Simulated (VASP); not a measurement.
**K2Te: lattice, stiffness and zone-centre modes**

What lattice, stiffness and vibrations does K2Te have at one level of theory? The starting structure is a measured crystal structure from the Crystallography Open Database. All runs use LDA.

Calculated with VASP 6.6.1; Kohn-Sham DFT with plane waves and PAW; LDA.

## (1) Starting point

The structure is cubic, space group Fm-3m (No. 225). The conventional cell has a = 8.233 Å, b = 8.233 Å, c = 8.233 Å, α = 90.00°, β = 90.00°, γ = 90.00°. Nearest to Te lie 8 K at 3.56 Å. K has 4 Te at 3.56 Å nearest. Farther neighbours and most contacts between anions are not listed.

## (2) Relaxation

This run starts from the cell of an earlier relaxation, which isn't shown; the restart sets up the plane waves anew.

INCAR

```
SYSTEM = K2Te
PREC = Accurate
ENCUT = 500
EDIFF = 1E-07
NELM = 100
ISMEAR = 0
SIGMA = 0.03
LREAL = .FALSE.
ALGO = Normal
GGA = CA
NBANDS = 18
LORBIT = 11
LWAVE = .FALSE.
LCHARG = .FALSE.
KPAR = 4
IBRION = 2
NSW = 50
ISIF = 3
EDIFFG = -0.002
```

POSCAR

```
K2Te
1.0
    0.0000000000      3.9671937706      3.9671937706
    3.9671937706      0.0000000000      3.9671937706
    3.9671937706      3.9671937706      0.0000000000
Te K
1 2
Direct
    0.0000000000      0.0000000000      0.0000000000
    0.7500000000      0.7500000000      0.7500000000
    0.2500000000      0.2500000000      0.2500000000
```

KPOINTS

```
Automatic mesh
0
Gamma
6 6 6
0 0 0
```

Potentials, in the order of the species: Te and K_sv (LDA family, release 64).

Launch:

```sh
> mpirun -np 4 vasp_std
```

Log:

```text
[banner, memory and clock lines left out]
running    4 mpi-ranks, on    1 nodes
 distrk:  each k-point on    1 cores,    4 groups
 distr:  one band on    1 cores,    1 groups

 POSCAR found type information on POSCAR TeK
 POSCAR found :  2 types and       3 ions
 LDA part: xc-table for (Slater(with rela. corr.)+CA(PZ))
 , standard interpolation
 POSCAR, INCAR and KPOINTS ok, starting setup
 FFT: planning ... GRIDC
 FFT: planning ... GRID_SOFT
 FFT: planning ... GRID
 WAVECAR not read
 entering main loop
       N       E                     dE             d eps       ncg     rms          rms(c)
DAV:   1     0.153359420496E+03    0.15336E+03   -0.10130E+04   576   0.107E+03
DAV:   2     0.330843003097E+01   -0.15005E+03   -0.14617E+03   604   0.320E+02
DAV:   3    -0.953287220865E+01   -0.12841E+02   -0.12801E+02  1084   0.719E+01
DAV:   4    -0.989429782352E+01   -0.36143E+00   -0.36123E+00   808   0.114E+01
DAV:   5    -0.991400700223E+01   -0.19709E-01   -0.19708E-01   908   0.171E+00    0.547E+00
DAV:   6    -0.935534828101E+01    0.55866E+00   -0.11507E+00   630   0.334E+00    0.429E+00
DAV:   7    -0.925366524343E+01    0.10168E+00   -0.69924E-01   694   0.239E+00    0.220E+00
DAV:   8    -0.925826453146E+01   -0.45993E-02   -0.11557E-01   644   0.157E+00    0.448E-01
DAV:   9    -0.925548397347E+01    0.27806E-02   -0.19060E-02   726   0.490E-01    0.149E-01
DAV:  10    -0.925616829804E+01   -0.68432E-03   -0.15012E-03   692   0.164E-01    0.503E-02
DAV:  11    -0.925625528795E+01   -0.86990E-04   -0.44991E-04   696   0.785E-02    0.284E-02
DAV:  12    -0.925626323382E+01   -0.79459E-05   -0.39761E-05   918   0.230E-02    0.151E-02
DAV:  13    -0.925626826697E+01   -0.50332E-05   -0.45467E-06   650   0.801E-03    0.269E-03
DAV:  14    -0.925626832059E+01   -0.53620E-07   -0.28436E-07   674   0.264E-03
   1 F= -.92562683E+01 E0= -.92562683E+01  d E =-.925627E+01
 curvature:   0.00 expect dE= 0.000E+00 dE for cont linesearch  0.000E+00
 trial: gam= 0.00000 g(F)=  0.662E-50 g(S)=  0.294E-06 ort = 0.000E+00 (trialstep = 0.100E+01)
 search vector abs. value=  0.294E-06
 reached required accuracy - stopping structural energy minimisation
```

The job ended after 12 s (4 MPI ranks of Intel Xeon Platinum 8259CL at 2.50GHz (Skylake/Cascade Lake), shared host; peak memory 0.87 GiB; 39 s of CPU time).

The logs omit lines about the potential files and the build; timing stands in the text.

OUTCAR, selected parts (step 2):

```text
ion  position               nearest neighbor table
   1  0.000  0.000  0.000-   2 3.44   2 3.44   2 3.44   2 3.44   3 3.44   3 3.44   3 3.44   3 3.44

  LATTYP: Found a face centered cubic cell.
 ALAT       =     7.9343875412

 Subroutine GETGRP returns: Found 48 space group operations
 (whereof 48 operations were pure point group operations)

The static configuration has the point symmetry O_h .

 Found     16 irreducible k-points:

   k-points           NKPTS =     16   k-points in BZ     NKDIM =     16   number of bands    NBANDS=     18

   dimension x,y,z NGX =    42 NGY =   42 NGZ =   42
   dimension x,y,z NGXF=    84 NGYF=   84 NGZF=   84

   ENCUT  =  500.0 eV  36.75 Ry    6.06 a.u.  10.23 10.23 10.23*2*pi/ulx,y,z

   NELECT =      24.0000    total number of electrons

 k-points in reciprocal lattice and weights: Automatic mesh
   0.00000000  0.00000000  0.00000000       0.005
   0.16666667  0.00000000  0.00000000       0.037
   0.33333333  0.00000000  0.00000000       0.037
   0.50000000  0.00000000  0.00000000       0.019
   0.16666667  0.16666667  0.00000000       0.028
   0.33333333  0.16666667  0.00000000       0.111
   0.50000000  0.16666667  0.00000000       0.111
  -0.33333333  0.16666667  0.00000000       0.111
  -0.16666667  0.16666667  0.00000000       0.056
[...]
-0.33333333  0.33333333  0.16666667       0.111
  -0.33333333  0.50000000  0.16666667       0.056

 average (electrostatic) potential at core
       1 -92.6924       2 -36.0362       3 -36.0362

 E-fermi :   0.1210

 k-point     1 :       0.0000    0.0000    0.0000
  band No.  band energies     occupation
    ...
      8     -12.7662      2.00000
      9      -8.7446      2.00000
     10      -0.1997      2.00000
     11      -0.1997      2.00000
     12      -0.1997      2.00000
     13       2.0505      0.00000
     14       4.7528      0.00000
     15       4.7528      0.00000
     16       6.6006      0.00000
     17       6.6006      0.00000
    ...

 k-point     2 :       0.1667    0.0000    0.0000
  band No.  band energies     occupation
    ...
      8     -12.7771      2.00000
      9      -8.6977      2.00000
     10      -0.4694      2.00000
     11      -0.1767      2.00000
     12      -0.1767      2.00000
     13       2.6331      0.00000
     14       4.7482      0.00000
     15       4.7482      0.00000
     16       6.2023      0.00000
     17       6.3587      0.00000
    ...

 k-point     3 :       0.3333    0.0000    0.0000
  band No.  band energies     occupation
    ...
      8     -12.8059      2.00000
      9      -8.6055      2.00000
     10      -0.7984      2.00000
     11      -0.1312      2.00000
     12      -0.1312      2.00000
     13       3.5485      0.00000
     14       4.7977      0.00000
     15       4.7977      0.00000
     16       5.1446      0.00000
     17       6.4435      0.00000
    ...

  Total        0.0024699      0.0024699      0.0024699     -0.0000000     -0.0000000      0.0000000
  in kB        0.0316887      0.0316887      0.0316887     -0.0000000     -0.0000000      0.0000000
  external PRESSURE =       0.0316887 kB  Pullay stress =       0.0000000 kB

  energy-cutoff  :      500.00
  volume of cell :      124.88
      direct lattice vectors                 reciprocal lattice vectors
     0.000000000  3.967193771  3.967193771    -0.126033672  0.126033672  0.126033672
     3.967193771  0.000000000  3.967193771     0.126033672 -0.126033672  0.126033672
     3.967193771  3.967193771  0.000000000     0.126033672  0.126033672 -0.126033672

 POSITION                                       TOTAL-FORCE (eV/Angst)
 -----------------------------------------------------------------------------------
      0.00000      0.00000      0.00000        -0.000000     -0.000000     -0.000000
      5.95079      5.95079      5.95079        -0.000000     -0.000000     -0.000000
      1.98360      1.98360      1.98360         0.000000      0.000000      0.000000
 -----------------------------------------------------------------------------------
    total drift:                               -0.000000     -0.000000     -0.000000

  FREE ENERGIE OF THE ION-ELECTRON SYSTEM (eV)
  ---------------------------------------------------
  free  energy   TOTEN  =        -9.2562683206 eV

  energy  without entropy=       -9.2562683206  energy(sigma->0) =       -9.25626832

 reached required accuracy - stopping structural energy minimisation

 total charge
# of ion       s       p       d       tot
------------------------------------------
    1        1.344   2.122   0.001   3.466
    2        1.967   5.559   0.034   7.559
    3        1.967   5.559   0.034   7.559
--------------------------------------------------
tot          5.277  13.239   0.069  18.585

[... 3 further parts left out ...]
```

The run keeps the 48 symmetry operations of its start, so it cannot find a distortion of lower symmetry.

The relaxed cell holds 41.625 Å³ an atom, with a = 7.934 Å (-3.6 % against the database cell). Pressures at 0.985 and 1.015 times this volume, from two more relaxations that aren't shown, give a bulk modulus of 16.9 GPa.

## (3) Elastic constants

INCAR

```
SYSTEM = K2Te
PREC = Accurate
ENCUT = 700
EDIFF = 1E-08
NELM = 100
ISMEAR = 0
SIGMA = 0.03
LREAL = .FALSE.
ALGO = Normal
GGA = CA
NBANDS = 18
LORBIT = 11
LWAVE = .FALSE.
LCHARG = .FALSE.
KPAR = 4
IBRION = 6
NFREE = 2
POTIM = 0.015
ISIF = 3
NSW = 1
```

POSCAR is that of step 2.

KPOINTS is that of step 2.

Launch:

```sh
> mpirun -np 4 vasp_std
```

Log:

```text
[... set-up lines as in an earlier step ...]
 entering main loop
       N       E                     dE             d eps       ncg     rms          rms(c)
DAV:   1     0.184933903318E+03    0.18493E+03   -0.11759E+04   576   0.139E+03
DAV:   2     0.673474576354E+01   -0.17820E+03   -0.17366E+03   618   0.368E+02
DAV:   3    -0.891308990654E+01   -0.15648E+02   -0.15597E+02   940   0.810E+01
DAV:   4    -0.988754306117E+01   -0.97445E+00   -0.97323E+00   928   0.154E+01
[...]
DAV:  14    -0.925654757241E+01   -0.48076E-07   -0.14706E-07   896   0.306E-03    0.145E-03
DAV:  15    -0.925654758354E+01   -0.11123E-07   -0.12121E-08   620   0.647E-04    0.699E-04
DAV:  16    -0.925654758381E+01   -0.27558E-09   -0.11095E-09   502   0.280E-04
   1 F= -.92565476E+01 E0= -.92565476E+01  d E =-.112151E-10
[... from here on, the cycles between the ionic steps are left out ...]
   2 F= -.92544423E+01 E0= -.92544423E+01  d E =-.534210E-21
   3 F= -.92539279E+01 E0= -.92539279E+01  d E =-.561994E-18
   4 F= -.92544423E+01 E0= -.92544423E+01  d E =-.619851E-20
   5 F= -.92539279E+01 E0= -.92539279E+01  d E =-.563273E-18
   6 F= -.92544423E+01 E0= -.92544423E+01  d E =-.619727E-20
   7 F= -.92539279E+01 E0= -.92539279E+01  d E =-.562408E-18
   8 F= -.92555190E+01 E0= -.92555190E+01  d E =-.447736E-25
   9 F= -.92555190E+01 E0= -.92555190E+01  d E =-.577213E-25
  10 F= -.92555189E+01 E0= -.92555189E+01  d E =-.729641E-25
  11 F= -.92555190E+01 E0= -.92555190E+01  d E =-.346361E-25
  12 F= -.92555190E+01 E0= -.92555190E+01  d E =-.372272E-25
  13 F= -.92555190E+01 E0= -.92555190E+01  d E =-.248211E-25
  14 F= -.92562826E+01 E0= -.92562826E+01  d E =-.156982E-24
  15 F= -.92562826E+01 E0= -.92562826E+01  d E =-.158074E-24
  16 F= -.92563694E+01 E0= -.92563694E+01  d E =-.422350E-27
  17 F= -.92563694E+01 E0= -.92563694E+01  d E =-.419846E-27
 Finite differences progress:
  Degree of freedom:   8/  8
  Displacement:        2/  2
  Total:              16/ 16
```

Elapsed: 13 min, on 4 MPI ranks; peak memory 2.1 GiB; 43 min of CPU time.

From OUTCAR (step 3):

```text
  Total        0.0155478      0.0157870      0.0157870      0.0000000     -0.0278562      0.0000000
  in kB        0.1994796      0.2025484      0.2025484      0.0000000     -0.3573979      0.0000000
  external PRESSURE =       0.2015255 kB  Pullay stress =       0.0000000 kB

 POSITION                                       TOTAL-FORCE (eV/Angst)
 -----------------------------------------------------------------------------------
      0.00000      0.00000      0.00000        -0.017630     -0.000000     -0.000000
      5.93579      5.95079      5.95079         0.023698      0.000000      0.000000
      1.98360      1.98360      1.98360        -0.006068      0.000000      0.000000
 -----------------------------------------------------------------------------------
    total drift:                                0.000020      0.000000      0.000000

  FREE ENERGIE OF THE ION-ELECTRON SYSTEM (eV)
  ---------------------------------------------------
  free  energy   TOTEN  =        -9.2563693702 eV

  energy  without entropy=       -9.2563693702  energy(sigma->0) =       -9.25636937

[... 1 part as in an earlier step ...]

[... 2 further parts left out ...]
[key lines of the parts left out:]
E-fermi :   0.1258
```

The last energy, forces and stress in OUTCAR belong to the last displaced cell, not to that of POSCAR.

The elastic tensor has C11 = 26.9, C12 = 11.9, C44 = 7.3 GPa; its Hill averages are a bulk modulus of 16.9 and a shear modulus of 7.4 GPa.

## (4) Modes of the relaxed cell

INCAR

```
SYSTEM = K2Te
PREC = Accurate
ENCUT = 500
EDIFF = 1E-08
NELM = 100
ISMEAR = 0
SIGMA = 0.03
LREAL = .FALSE.
ALGO = Normal
GGA = CA
NBANDS = 18
LORBIT = 11
LWAVE = .FALSE.
LCHARG = .FALSE.
KPAR = 4
IBRION = 8
LEPSILON = .TRUE.
LPEAD = .TRUE.
ISIF = 2
```

POSCAR is that of step 3.

KPOINTS

```
Automatic mesh
0
Gamma
10 10 10
0 0 0
```

Launch:

```sh
> mpirun -np 4 vasp_std
```

Log:

```text
[... set-up lines as in an earlier step ...]
 entering main loop
       N       E                     dE             d eps       ncg     rms          rms(c)
DAV:   1     0.152852723379E+03    0.15285E+03   -0.10122E+04  1692   0.107E+03
DAV:   2     0.334921111596E+01   -0.14950E+03   -0.14600E+03  1804   0.320E+02
DAV:   3    -0.947032271761E+01   -0.12820E+02   -0.12778E+02  3058   0.707E+01
DAV:   4    -0.989393391299E+01   -0.42361E+00   -0.42335E+00  2486   0.118E+01
[...]
DAV:  14    -0.925627409152E+01   -0.21524E-07   -0.34277E-07  2556   0.340E-03    0.916E-04
DAV:  15    -0.925627410209E+01   -0.10564E-07   -0.27537E-08  1704   0.803E-04    0.563E-04
DAV:  16    -0.925627410237E+01   -0.28444E-09   -0.27523E-09  1514   0.321E-04
   1 F= -.92562741E+01 E0= -.92562741E+01  d E =-.217512E-13
 Linear response reoptimize wavefunctions to high precision
DAV:   1    -0.925627410242E+01   -0.53205E-10   -0.59933E-10  1818   0.168E-04
 Linear response to external field (no local field effect), progress :
  Direction:   1
[...]
RMM:  15    -0.554684466955E-01   -0.39254E-08    0.32754E-08  8820   0.127E-04    0.229E-06
 first order change of Fermi-energy   0.83060E-01
 force on displaced ion       1 direction 1 :  -2.357   0.000   0.000
 Born effective charge ion    1 direction 1 :  -1.859   0.000   0.000
 Linear response progress:
  Degree of freedom:   2/  2
       N       E                     dE             d eps       ncg     rms          rms(c)
RMM:   1    -0.319997509742E+00   -0.32000E+00    0.25749E-01  8855   0.450E+00
RMM:   2    -0.313291246189E+00    0.67063E-02   -0.45364E-02 11490   0.121E+00    0.694E-02
RMM:   3    -0.314879138446E+00   -0.15879E-02   -0.42953E-03 13384   0.326E-01    0.431E-02
RMM:   4    -0.314979346011E+00   -0.10021E-03   -0.26988E-04 14828   0.706E-02    0.223E-02
[...]
RMM:  15    -0.315005066119E+00   -0.83668E-07    0.29490E-08 15043   0.411E-04    0.146E-05
RMM:  16    -0.315005052824E+00    0.13296E-07   -0.11404E-07 15888   0.388E-04    0.149E-05
RMM:  17    -0.315005059948E+00   -0.71248E-08   -0.33524E-08 15027   0.374E-04    0.182E-05
 first order change of Fermi-energy  -0.70256E-05
 force on displaced ion       2 direction 1 :  -1.585   0.000   0.000
 Born effective charge ion    2 direction 1 :   0.930   0.000   0.000
 Born effective charges drift removed
 Linear response finished
```

Run time: 25 min. Hardware: 4 MPI ranks; peak memory 4.5 GiB.

OUTCAR, selected parts (step 4):

```text
  Total        0.0038164      0.0038164      0.0038164      0.0000000      0.0000000      0.0000000
  in kB        0.0489646      0.0489646      0.0489646      0.0000000      0.0000000      0.0000000
  external PRESSURE =       0.0489646 kB  Pullay stress =       0.0000000 kB

 POSITION                                       TOTAL-FORCE (eV/Angst)
 -----------------------------------------------------------------------------------
      0.00000      0.00000      0.00000         0.000000      0.000000     -0.000000
      5.95079      5.95079      5.95079         0.000000     -0.000000     -0.000000
      1.98360      1.98360      1.98360        -0.000000     -0.000000      0.000000
 -----------------------------------------------------------------------------------
    total drift:                               -0.000000     -0.000000     -0.000000

 MACROSCOPIC STATIC DIELECTRIC TENSOR (including local field effects in DFT)
 ------------------------------------------------------
           3.614878     0.000000     0.000000
           0.000000     3.614878     0.000000
          -0.000000    -0.000000     3.614878
 ------------------------------------------------------

 MACROSCOPIC STATIC DIELECTRIC TENSOR IONIC CONTRIBUTION
 ------------------------------------------------------
           2.124757    -0.000000     0.000000
           0.000000     2.124757     0.000000
           0.000000     0.000000     2.124757
 ------------------------------------------------------

[... 1 part as in an earlier step ...]

[... 1 further part left out ...]
```

The log as kept lacks single lines of electronic cycles.

The zone-centre modes at 41.625 Å³ an atom are T2g 117.7, T1u 115.0 cm⁻¹.

(Continued in part 2 of 2.)

[Lines on the potential files, build, host, timing and source positions are cut from VASP's logs without a mark.]

[Logs are printed without paths, hosts, clocks, repeated set-up lines and the standing remarks that a program may print on its own settings, such as how far it seeks lower states.]

[Hosts, paths, dates, database ids (printed as entryN), source tags and the programs' standing remarks are cut or masked in the printed files.]
